How fine a calculation is needed to get the cell of lanthanum metal right to half a per cent? The phase in question is α-La, the double hexagonal close-packed form that is stable below about 566 K. Its cell is quoted in "*In situ* and real-time monitoring of structure formation during non-reactive sputter deposition of lanthanum and reactive sputter deposition of lanthanum nitride" (2018, doi:10.1107/S1600576718007367), which took both values from earlier work on the bulk metal.

| quantity, as the paper describes it | measured | unit | conditions | method | source |
| --- | --- | --- | --- | --- | --- |
| a of alpha-La | 3.772 | Å | – | – | earlier work, as cited there |
| c of alpha-La | 12.144 | Å | – | – | earlier work, as cited there |

The target is a mean miss of 0.5 % or less over a and c. A stricter one would have little meaning, because the measured cell, presumably a room-temperature one, contains a zero-point and thermal lengthening, roughly 0.1 to 0.5 % by a generic, recalled estimate, that a calculation with static nuclei leaves out. One rule is added: the first rung is deliberately crude and can't end the climb even if it meets the target, since a good number from unconverged settings may be an accident.

Both rungs use the PBE functional in VASP 6.6.1 and relax the cell and the atoms together. PBE is a natural start for a metal: it needs no costly exact exchange, and its lattice constants are typically within 1 or 2 % of experiment. The first rung has a 6×6×2 k mesh and a cutoff of 300 eV, the second 12×12×3 and 600 eV.

| quantity | unit | measured | PBE, coarse k mesh, 300 eV: value, miss | PBE: value, miss |
| --- | --- | --- | --- | --- |
| lattice constant a | Å | 3.772 | 3.768, −0.004 (−0.1 %) | 3.764, −0.008 (−0.2 %) |
| lattice constant c | Å | 12.144 | 12.113, −0.031 (−0.3 %) | 12.128, −0.016 (−0.1 %) |

**First rung: PBE, coarse mesh, 300 eV.** The mean miss is about 0.2 %, so the target is met, but under the rule the climb goes on. The next rung should remove two possible errors: poor sampling of the Fermi surface, and the false stress that a small plane-wave basis puts on a cell of changing size.

**Second rung: PBE, finer settings.** The mean miss is again about 0.2 %, and the climb stops here. Between the rungs a shrinks by 0.004 Å and c grows by 0.015 Å, so the volume hardly changes: it lies 0.5 % below the measured one on the first rung and 0.6 % below on the second. The finer settings didn't improve the agreement; they showed that it doesn't depend on the crude ones.

The final run of the second rung comes first here, because the coarse input is given as changes to it. ISIF = 3 frees the cell, and ISMEAR = 1 with SIGMA = 0.1 smears the occupations, as suits a metal. The lattice constants are the lengths of the first and third direct lattice vectors.

Input:

```
=== INCAR ===
SYSTEM = La
  ALGO = Normal
  EDIFF = 1E-7
  EDIFFG = -0.005
  ENCUT = 600
  GGA = PE
  IBRION = 2
  ISIF = 3
  ISMEAR = 1
  LASPH = .True.
  LCHARG = .False.
  LREAL = .False.
  LWAVE = .False.
  NELM = 80
  NSW = 90
  PREC = Accurate
  SIGMA = 0.1
=== KPOINTS ===
k-points
0
Gamma
  12 12 3
  0 0 0
=== POSCAR ===
La
1.0
    3.7639343779      0.0000000000      0.0000000000
   -1.8819671889      3.2596627894     -0.0000000000
    0.0000000000      0.0000000000     12.1325731089
  La
     4
Direct
     1.0000000000000000    0.0000000000000000    0.0000000000000000
     1.0000000000000000    0.0000000000000000    0.5000000000000000
     0.3333333332999970    0.6666666667000030    0.7500000000000000
     0.6666666667000030    0.3333333332999970    0.2500000000000000
=== PAW datasets ===
La (PBE set)
[the cell comes from an earlier relaxation]
```

Run as:

```
mpirun -np 1 vasp_std > vasp.out
```

What it prints ([...] marks what is left out):

```
--- OSZICAR ---
   1 F= -.19552384E+02 E0= -.19552715E+02  d E =-.195524E+02
   2 F= -.19552393E+02 E0= -.19552735E+02  d E =-.951540E-05
--- OUTCAR ---
 The point group associated with its full space group is D_6h.
 Subroutine INISYM returns: Found 24 space group operations
 Found     38 irreducible k-points:
[...]
  in kB        0.0198818      0.0198818     -0.1153073      0.0000000      0.0000000     -0.0000000
  external PRESSURE =      -0.0251812 kB  Pullay stress =       0.0000000 kB
[...]
 VOLUME and BASIS-vectors are now :
  energy-cutoff  :      600.00
  volume of cell :      148.77
      direct lattice vectors                 reciprocal lattice vectors
     3.763650873 -0.000000000  0.000000000     0.265699459  0.153401654 -0.000000000
    -1.881825436  3.259417267  0.000000000     0.000000000  0.306803308 -0.000000000
     0.000000000  0.000000000 12.127599589    -0.000000000 -0.000000000  0.082456548
[...]
 POSITION                                       TOTAL-FORCE (eV/Angst)
      0.00000     -0.00000      0.00000         0.000000      0.000000      0.000000
      0.00000     -0.00000      6.06380         0.000000      0.000000      0.000000
     -0.00000      2.17294      9.09570         0.000000     -0.000000     -0.000000
      1.88183      1.08647      3.03190        -0.000000      0.000000      0.000000
[...]
  FREE ENERGIE OF THE ION-ELECTRON SYSTEM (eV)
  free  energy   TOTEN  =       -19.5523931820 eV
  energy  without entropy=      -19.5534177546  energy(sigma->0) =      -19.55273471
[...]
 reached required accuracy - stopping structural energy minimisation
[...]
```

The run used 12 min of wall time (12 min of CPU time) on 1 MPI rank of AMD EPYC 7571, shared host; peak memory 0.37 GiB.

The zero forces prove little, since symmetry holds every atom in place. The line to check is "in kB", where a stress of −0.115 kB remains along c: the cell would still shrink slightly in that direction.

The coarse run took a single ionic step and left its starting cell unchanged. Its small total pressure hides stresses of opposite sign, 0.111 kB in the plane and −0.134 kB along c.

The input, as changes against the previous one (- removed, + added):

```diff
-INCAR: ENCUT = 600
+INCAR: ENCUT = 300
-KPOINTS: Gamma 12 12 3
+KPOINTS: Gamma 6 6 2
-POSCAR: 3.76393 0.00000 0.00000
-POSCAR: -1.88197 3.25966 -0.00000
-POSCAR: 0.00000 0.00000 12.13257
+POSCAR: 3.76763 0.00000 -0.00000
+POSCAR: -1.88381 3.26286 0.00000
+POSCAR: 0.00000 0.00000 12.11304
-POSCAR: 1.00000 0.00000 0.00000
-POSCAR: 1.00000 0.00000 0.50000
+POSCAR: 1.00000 0.00000 1.00000
+POSCAR: 1.00000 1.00000 0.50000
```

Run as:

```
mpirun -np 1 vasp_std > vasp.out
```

Printed output ([...] marks what is left out):

```
--- OSZICAR ---
N       E                     dE             d eps       ncg     rms          rms(c)
[...]
DAV:  17    -0.195489434668E+02   -0.11360E-06   -0.11179E-07   760   0.353E-03    0.198E-04
DAV:  18    -0.195489434676E+02   -0.84447E-09   -0.40587E-08   736   0.325E-03
   1 F= -.19548943E+02 E0= -.19549763E+02  d E =-.195489E+02
--- OUTCAR ---
 The point group associated with its full space group is D_6h.
 Subroutine INISYM returns: Found 24 space group operations
 Found     14 irreducible k-points:
   k-points           NKPTS =     14   k-points in BZ     NKDIM =     14   number of bands    NBANDS=     26
[...]
  in kB        0.1109477      0.1109477     -0.1339603      0.0000000      0.0000000      0.0000000
  external PRESSURE =       0.0293117 kB  Pullay stress =       0.0000000 kB
[...]
 VOLUME and BASIS-vectors are now :
  energy-cutoff  :      300.00
  volume of cell :      148.91
      direct lattice vectors                 reciprocal lattice vectors
     3.767626210  0.000000000  0.000000000     0.265419111  0.153239795  0.000000000
    -1.883813105  3.262860010  0.000000000     0.000000000  0.306479591  0.000000000
     0.000000000  0.000000000 12.113038535     0.000000000  0.000000000  0.082555669
[...]
 POSITION                                       TOTAL-FORCE (eV/Angst)
      0.00000      0.00000      0.00000        -0.000000      0.000000      0.000000
      0.00000      0.00000      6.05652        -0.000000      0.000000      0.000000
     -0.00000      2.17524      9.08478         0.000000     -0.000000      0.000000
      1.88381      1.08762      3.02826        -0.000000      0.000000     -0.000000
[...]
  FREE ENERGIE OF THE ION-ELECTRON SYSTEM (eV)
  free  energy   TOTEN  =       -19.5489434676 eV
  energy  without entropy=      -19.5514024238  energy(sigma->0) =      -19.54976312
[...]
 reached required accuracy - stopping structural energy minimisation
[...]
```

The run used 56 s of wall time (55 s of CPU time) on 1 MPI rank of AMD EPYC 7R13 (Zen 3), shared host; peak memory 0.16 GiB.

The cell of the second rung was found in two stages, of which this is the first. It starts from a deposited structure, and the second stage restarts from its result with a fresh plane-wave basis.

Input:

```
=== INCAR ===
SYSTEM = La
  ALGO = Normal
  EDIFF = 1E-6
  EDIFFG = -0.01
  ENCUT = 600
  GGA = PE
  IBRION = 2
  ISIF = 3
  ISMEAR = 1
  LASPH = .True.
  LCHARG = .False.
  LREAL = .False.
  LWAVE = .False.
  NELM = 80
  NSW = 90
  PREC = Accurate
  SIGMA = 0.1
=== KPOINTS ===
k-points
0
Gamma
  12 12 3
  0 0 0
=== POSCAR ===
La
1.0
    3.7700000000      0.0000000000      0.0000000000
   -1.8850000000      3.2649157723      0.0000000000
    0.0000000000      0.0000000000     12.1590000000
La
4
Direct
    0.0000000000      0.0000000000      0.0000000000
    0.0000000000      0.0000000000      0.5000000000
    0.3333333333      0.6666666667      0.7500000000
    0.6666666667      0.3333333333      0.2500000000
=== PAW datasets ===
La (PBE set)
```

Launched with:

```
mpirun -np 1 vasp_std > vasp.out
```

What it prints ([...] marks what is left out):

```
--- OSZICAR ---
   1 F= -.19552040E+02 E0= -.19552283E+02  d E =-.195520E+02
   2 F= -.19552480E+02 E0= -.19552811E+02  d E =-.439731E-03
--- OUTCAR ---
 The point group associated with its full space group is D_6h.
 Subroutine INISYM returns: Found 24 space group operations
 Found     38 irreducible k-points:
[...]
  in kB       -0.0282086     -0.0282086     -0.2909349      0.0000000      0.0000000      0.0000000
  external PRESSURE =      -0.1157840 kB  Pullay stress =       0.0000000 kB
[...]
 VOLUME and BASIS-vectors are now :
  energy-cutoff  :      600.00
  volume of cell :      148.86
      direct lattice vectors                 reciprocal lattice vectors
     3.763934378  0.000000000  0.000000000     0.265679446  0.153390100  0.000000000
    -1.881967189  3.259662789 -0.000000000     0.000000000  0.306780199  0.000000000
     0.000000000  0.000000000 12.132573109    -0.000000000  0.000000000  0.082422747
[...]
 POSITION                                       TOTAL-FORCE (eV/Angst)
      3.76393      0.00000      0.00000        -0.000000      0.000000      0.000000
      3.76393      0.00000      6.06629        -0.000000      0.000000      0.000000
     -0.00000      2.17311      9.09943         0.000000      0.000000     -0.000000
      1.88197      1.08655      3.03314        -0.000000      0.000000      0.000000
[...]
  FREE ENERGIE OF THE ION-ELECTRON SYSTEM (eV)
  free  energy   TOTEN  =       -19.5524802016 eV
  energy  without entropy=      -19.5534740676  energy(sigma->0) =      -19.55281149
[...]
 reached required accuracy - stopping structural energy minimisation
[...]
```

It took 11 min of wall time (10 min of CPU time) on 1 MPI rank of AMD EPYC 7571, shared host; peak memory 0.35 GiB.

Between the two stages c fell by 0.005 Å while the stress along it dropped from −0.291 to −0.115 kB. At that rate the remaining stress is worth about 0.003 Å, too little to affect the verdict. The two-stage chains took about 3 minutes of CPU time on the coarse rung and 22 on the finer one, on different processors.

Is the agreement earned? Static nuclei should give a cell that is slightly too short, and PBE's is. Adding the expected lengthening would bring a to between −0.1 and +0.3 % of the measured value and c to between 0 and +0.4 %, still inside the target. Lanthanum, as recalled, expands far more along c than along a, so c may land at or a little past the top of its range and a near the bottom of its own; the mean miss would still meet the target. Spin-orbit coupling is also missing, but it should matter little for the cell of a metal with an empty 4f shell. The reference has some play of its own: it is quoted without an error, and the deposited structure used as the start has c = 12.159 Å, which differs from the quoted value by about as much as PBE does.

Cancellation inside the functional is harder to exclude. Two other levels, run with the finer mesh and cutoff, show how far the cell moves when the functional changes. Neither lacks a row.

| quantity | unit | measured | PBE+D3(BJ): value, miss | PBEsol: value, miss |
| --- | --- | --- | --- | --- |
| lattice constant a | Å | 3.772 | 3.673, −0.099 (−2.6 %) | 3.660, −0.112 (−3.0 %) |
| lattice constant c | Å | 12.144 | 11.820, −0.324 (−2.7 %) | 11.778, −0.366 (−3.0 %) |

PBEsol and PBE with the D3(BJ) dispersion correction both leave the lattice constants 2.6 to 3.0 % short, far more than the thermal allowance. D3 comes nearer on both lattice constants, but only slightly. The error is one of volume, not of shape: c/a is 3.220 as measured, 3.215 and 3.222 on the two PBE rungs, and it lies between those two PBE values with both PBEsol and D3.

The D3 result has a plausible cause. PBE alone already lies within about 0.2 % of the measured cell, so a strong added attraction must worsen it, and pairwise terms neglect much of the screening by conduction electrons.

The PBEsol miss is larger than that functional usually shows. Leftover pressure is not to blame, at about 0.002 GPa. A soft metal does respond strongly to a change of functional, but the PBE-made dataset, or empty 4f states placed too low, may contribute; an all-electron PBEsol relaxation would test the dataset, though it would not tell the other two apart.

The measured cell is an unlikely culprit. The closely related f.c.c. β phase is quoted at 37 Å³ per atom, and the measured α cell comes to about the same. The paper's own sputtered films grew as β-La and so can't test the α cell directly, but their X-ray refraction was 4 to 5 % below the value expected for either phase, which gives no hint of a denser metal.

Relaxations with LDA, AM05 and RPBE were planned but did not finish in time, and the spread among functionals is shown here for three levels only.

PBE meets the target for α-lanthanum, and its agreement survives both a change of mesh and cutoff and the allowance for temperature. It may still owe something to a balance within the functional, since PBEsol at the same settings misses both lattice constants by 3.0 %.

Results with r2SCAN are not shown here.
